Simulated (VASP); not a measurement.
# CdSe (Cadmoselite) (P6_3mc) in VASP: a series of runs

CdSe (Cadmoselite) is run at these levels: r2SCAN, PBEsol; tasks: single point.

Everything below comes from runs of VASP 6.6.1. Logs are shortened: lines on timing, memory, paths and dates and some standing lists are left out, and cuts for length are marked.

### 1 The cell of the first run

The structure is hexagonal, space group P6_3mc (No. 186). Conventional cell: a = 4.278 Å, b = 4.278 Å, c = 6.985 Å, α = 90.00°, β = 90.00°, γ = 120.00°. Within 3.5 Å of Cd (site symmetry 3m) lie 4 Se at 2.62 Å. Se (site symmetry 3m) has 4 Cd at 2.62 Å within 3.5 Å.

### 2 Single point, r2SCAN (strain hydro of -0.005, then relaxed in part)

File POSCAR:

```
CdSe
1.0
    4.2784998643      0.0000000000      0.0000000000
   -2.1392499321      3.7052895726      0.0000000000
    0.0000000000      0.0000000000      6.9849000000
Cd Se
2 2
Direct
    0.3333333333      0.6666666667      0.0047430351
    0.6666666667      0.3333333333      0.5047430351
    0.3333333333      0.6666666667      0.3802569649
    0.6666666667      0.3333333333      0.8802569649
```

File INCAR.step1:

```
SYSTEM = CdSe
PREC = Accurate ; ENCUT = 520
ISMEAR = 0 ; SIGMA = 0.01
LREAL = .False. ; LASPH = .True.
NELM = 60 ; NBANDS = 26
GGA = PE ; ALGO = Normal
EDIFF = 1E-4 ; LWAVE = .True.
LCHARG = .False.
```

File INCAR.step2:

```
SYSTEM = CdSe
PREC = Accurate ; ENCUT = 520
EDIFF = 1E-6 ; ISMEAR = 0
SIGMA = 0.01 ; LREAL = .False.
LASPH = .True. ; NELM = 60
ALGO = Normal ; ISIF = 2
LWAVE = .False. ; LCHARG = .True.
METAGGA = R2SCAN ; LMIXTAU = .True.
LELF = .True. ; LVHAR = .True.
NBANDS = 26 ; ISTART = 1
```

File KPOINTS:

```
regular mesh
0
Gamma
  6 6 4
  0 0 0
```

Potentials or basis: VASP PAW PBE potentials, release 64 (Cd, Se).

Launch:

```console
> cat potpaw_PBE.64/Cd/POTCAR potpaw_PBE.64/Se/POTCAR > POTCAR
> cp INCAR.step1 INCAR
> mpirun -np 1 vasp_std > vasp.out
> cp INCAR.step2 INCAR
> mpirun -np 1 vasp_std > vasp.out
```

OUTCAR:

```text
SYSTEM = CdSe
   PREC = Accurate
   ENCUT = 520
   EDIFF = 1E-6
   ISMEAR = 0
   LREAL = .False.
   LASPH = .True.
   NELM = 60
   ISIF = 2
   METAGGA = R2SCAN
   ISTART = 1

 ion  position               nearest neighbor table
   1  0.333  0.667  0.005-   4 2.62   4 2.62   4 2.62   3 2.62
   2  0.667  0.333  0.505-   3 2.62   3 2.62   3 2.62   4 2.62
   3  0.333  0.667  0.380-   2 2.62   2 2.62   2 2.62   1 2.62
   4  0.667  0.333  0.880-   1 2.62   1 2.62   1 2.62   2 2.62

  LATTYP: Found a hexagonal cell.
 ALAT       =     4.2784998643
 C/A-ratio  =     1.6325581913

  Lattice vectors:

 A1 = (   4.2784998643,   0.0000000000,   0.0000000000)
 A2 = (  -2.1392499321,   3.7052895726,   0.0000000000)
 A3 = (   0.0000000000,   0.0000000000,   6.9849000000)

Analysis of symmetry for initial positions (statically):
=====================================================================
 Subroutine PRICEL returns:
 Original cell was already a primitive cell.

 Routine SETGRP: Setting up the symmetry group for a
 hexagonal supercell.

 Subroutine GETGRP returns: Found 12 space group operations
 (whereof  6 operations were pure point group operations)
 out of a pool of 24 trial point group operations.

The static configuration has the point symmetry C_3v.
 The point group associated with its full space group is C_6v.

Analysis of symmetry for dynamics (positions and initial velocities):
=====================================================================
 Subroutine PRICEL returns:
 Original cell was already a primitive cell.

 Routine SETGRP: Setting up the symmetry group for a
 hexagonal supercell.

 Subroutine GETGRP returns: Found 12 space group operations
 (whereof  6 operations were pure point group operations)
 out of a pool of 24 trial point group operations.

The dynamic configuration has the point symmetry C_3v.
 The point group associated with its full space group is C_6v.

 Subroutine INISYM returns: Found 12 space group operations
 (whereof  6 operations are pure point group operations),
 and found     1 'primitive' translations

----------------------------------------------------------------------------------------

                                     Primitive cell

  volume of cell :     110.7322

  direct lattice vectors                    reciprocal lattice vectors
     4.278499864  0.000000000  0.000000000     0.233726781  0.134942220  0.000000000
    -2.139249932  3.705289573  0.000000000     0.000000000  0.269884440  0.000000000
     0.000000000  0.000000000  6.984900000     0.000000000  0.000000000  0.143165972
[... 86 lines left out ...]
   EDIFFG = 0.1E-04   stopping-criterion for IOM
   NSW    =      0    number of steps for IOM
   IBRION =     -1    ionic relax: 0-MD 1-quasi-New 2-CG
   NFREE  =      0    steps in history (QN), initial steepest desc. (CG)
   ISIF   =      2    stress and relaxation
   ISYM   =      2    0-nonsym 1-usesym 2-fastsym
   POTIM  = 0.5000    time-step for ionic-motion
   TEBEG  =    0.0;   TEEND  =   0.0 temperature during run
   PSTRESS=    0.0 pullay stress
   NELECT =      36.0000    total number of electrons
   NUPDOWN=      -1.0000    fix difference up-down
   EMIN   =  10.00;   EMAX   =-10.00  energy-range for DOS
   EFERMI =   0.00;   METHOD = LEGACY
   ISMEAR =     0;   SIGMA  =   0.01  broadening in eV -4-tet -1-fermi 0-gaus
   EFERMI_NEDOS =   21; number of points for ismear=-14 and -15
   IALGO  =     38    algorithm
   IMIX   =      4    mixing-type and parameters
     AMIX     =   0.40;   BMIX     =  1.00
     AMIX_MAG =   1.60;   BMIX_MAG =  1.00
  volume/ion in A,a.u.               =      27.68       186.81
  Fermi-wavevector in a.u.,A,eV,Ry     =   1.125687  2.127240 17.240916  1.267172
  Thomas-Fermi vector in A             =   2.262365
   LORBIT       =      0    0 simple, 1 ext, 2 COOP (PROOUT), +10 PAW based schemes
   METAGGA = R2SCAN    functional components
   LHFCALC =     F    Hartree Fock is set to
   AEXX    =    0.0000 exact exchange contribution
   IVDW    =     0    specifies the selected vdW correction
   LEPSILON=     F    determine dielectric tensor
   LRPA    =     F    only Hartree local field effects (RPA)
 non-spin polarized calculation
 Gauss-broadening in eV      SIGMA  =   0.01
  energy-cutoff  :      520.00
  volume of cell :      110.73
 maximum number of plane-waves:      3012
 NGX is ok and might be reduce to    32
   NGX = 15   NGY = 15   NGZ = 25

 number of electron      35.9999999 magnetization

 Free energy of the ion-electron system (eV)
  ---------------------------------------------------
  ext. energy  EPLUGINS =         0.00000000
  ---------------------------------------------------
  free energy    TOTEN  =       -71.78795903 eV

  energy without entropy =      -71.78795903  energy(sigma->0) =      -71.78795903

 E-fermi :   0.8917     XC(G=0):  -9.4975

 val. band max:        0.7785134762   @ k =   0.0000   0.0000   0.0000
 cond. band min:       1.9700397551   @ k =   0.0000   0.0000   0.0000
 fundamental gap:      1.1915262788
 Fermi energy:         0.8917081633

 k-point     1 :       0.0000    0.0000    0.0000
  band No.  band energies     occupation
      1     -12.3445      2.00000
      2     -11.9450      2.00000
      3      -7.4377      2.00000
      4      -7.4293      2.00000
      5      -7.4292      2.00000
      6      -7.3518      2.00000
[... 598 lines left out ...]
     25      10.1344      0.00000
     26      10.1344      0.00000

------------------------ aborting loop because EDIFF is reached ----------------------------------------

  FORCE on cell =-STRESS in cart. coord.  units (eV):
  Direction    XX          YY          ZZ          XY          YZ          ZX
  --------------------------------------------------------------------------------------
  -------------------------------------------------------------------------------------
  Total        1.8430150      1.8430150      1.8333771      0.0000000      0.0000000      0.0000000
  in kB       26.6664726     26.6664726     26.5270230      0.0000000      0.0000000      0.0000000
  external PRESSURE =      26.6199894 kB  Pullay stress =       0.0000000 kB

 VOLUME and BASIS-vectors are now :
 -----------------------------------------------------------------------------
  energy-cutoff  :      520.00
  volume of cell :      110.73
      direct lattice vectors                 reciprocal lattice vectors
     4.278499864  0.000000000  0.000000000     0.233726781  0.134942220  0.000000000
    -2.139249932  3.705289573  0.000000000     0.000000000  0.269884440  0.000000000
     0.000000000  0.000000000  6.984900000     0.000000000  0.000000000  0.143165972

 POSITION                                       TOTAL-FORCE (eV/Angst)
 -----------------------------------------------------------------------------------
     -0.00000      2.47019      0.03313         0.000000      0.000000      0.001663
      2.13925      1.23510      3.52558         0.000000      0.000000      0.001663
     -0.00000      2.47019      2.65606        -0.000000     -0.000000     -0.001663
      2.13925      1.23510      6.14851        -0.000000      0.000000     -0.001663
 -----------------------------------------------------------------------------------
    total drift:                               -0.000000      0.000000      0.002740

  FREE ENERGIE OF THE ION-ELECTRON SYSTEM (eV)
  ---------------------------------------------------
  free  energy   TOTEN  =       -71.7879590326 eV

  energy  without entropy=      -71.7879590326  energy(sigma->0) =      -71.78795903
```

OUTCAR.step1:

```text
SYSTEM = CdSe
   PREC = Accurate
   ENCUT = 520
   ISMEAR = 0
   LREAL = .False.
   LASPH = .True.
   NELM = 60
[... 834 lines left out ...]
      2.13925      1.23510      3.52558         0.000000      0.000000      0.002849
     -0.00000      2.47019      2.65606         0.000000      0.000000     -0.002849
      2.13925      1.23510      6.14851        -0.000000     -0.000000     -0.002849
 -----------------------------------------------------------------------------------
    total drift:                               -0.000000     -0.000000      0.000244

  FREE ENERGIE OF THE ION-ELECTRON SYSTEM (eV)
  ---------------------------------------------------
  free  energy   TOTEN  =       -10.8830019236 eV

  energy  without entropy=      -10.8830019236  energy(sigma->0) =      -10.88300192
```

OSZICAR.step1:

```text
N       E                     dE             d eps       ncg     rms          rms(c)
DAV:   1     0.244349373370E+03    0.24435E+03   -0.17113E+04  1092   0.125E+03
DAV:   2     0.144192730673E+01   -0.24291E+03   -0.23415E+03  1182   0.308E+02
DAV:   3    -0.115259685231E+02   -0.12968E+02   -0.12902E+02  1310   0.715E+01
DAV:   4    -0.116304294769E+02   -0.10446E+00   -0.10437E+00  1204   0.613E+00
DAV:   5    -0.116310609120E+02   -0.63144E-03   -0.63141E-03  1250   0.454E-01    0.913E+00
DAV:   6    -0.109186700282E+02    0.71239E+00   -0.12182E+00  1318   0.110E+01    0.714E+00
DAV:   7    -0.108850180936E+02    0.33652E-01   -0.55155E-01  1158   0.381E+00    0.256E+00
DAV:   8    -0.108826566595E+02    0.23614E-02   -0.60215E-02  1150   0.247E+00    0.405E-01
DAV:   9    -0.108827781712E+02   -0.12151E-03   -0.76362E-03  1178   0.101E+00    0.119E-01
DAV:  10    -0.108829132577E+02   -0.13509E-03   -0.84379E-04  1168   0.319E-01    0.724E-02
DAV:  11    -0.108830019236E+02   -0.88666E-04   -0.18912E-04   964   0.793E-02
   1 F= -.10883002E+02 E0= -.10883002E+02  d E =-.116043E-12
```

It took 2.1 min on 1 thread of Intel Xeon Platinum 8375C at 2.90GHz (Ice Lake), shared host; peak memory 0.26 GiB.

What came out:

```
Free energy            : -71.7880 eV
Pressure               : 2.7 GPa
Band gap on the k mesh : 1.19 eV, direct
```

Caveat: the cell differs from its parent crystal (strain hydro of -0.005, then relaxed in part); the PAW data sets were made with another functional, which shifts forces and pressure a little.

(Continued in part 2 of 2.)
